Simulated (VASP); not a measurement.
Cost and result of VASP (PAW) for the bulk modulus of CaF2 (fluorite). Static lattice, third-order Birch-Murnaghan fit over five volumes. The cost counts the five points of the equation of state, all on the same mesh and cut-off. With PBE it took about 70 core-seconds. Costs are core time on shared hosts, one run each; read them as rough ratios.

Measured: 83.0 GPa (as given by On the Morphology of Group II Metal Fluoride Nanocrystals at Finite Temperature and Partial Pressure of HF, PMC6154342). The measured crystal is softened by thermal and zero-point motion, which the static values leave out, so differences of a few per cent don't show which level is better.

| level | k-mesh | cut-off (eV) | bulk modulus (GPa) | error (%) | cost over PBE |
|---|---|---|---|---|---|
| LDA | 7×7×7 | 520 | 101 | +21.5 | within a factor of 2 |
| PBE-D4 | 7×7×7 | 520 | 80.2 | -3.4 | within a factor of 2 |
| PBEsol | 7×7×7 | 520 | 86.1 | +3.7 | within a factor of 2 |
| PBE | 7×7×7 | 520 | 77.5 | -6.7 | reference |
| r2SCAN+rVV10 | 7×7×7 | 520 | 92.9 | +12.0 | about 6 times |

Within 5 % of the measurement lie PBE-D4, PBEsol; PBE-D4, PBEsol stand at the low end of their costs, within a factor of 2 against PBE.

Left out are levels that failed, ran on another kind of processor or have no fit band path; at most nine are shown.

The compound is CaF2 in the fluorite structure.
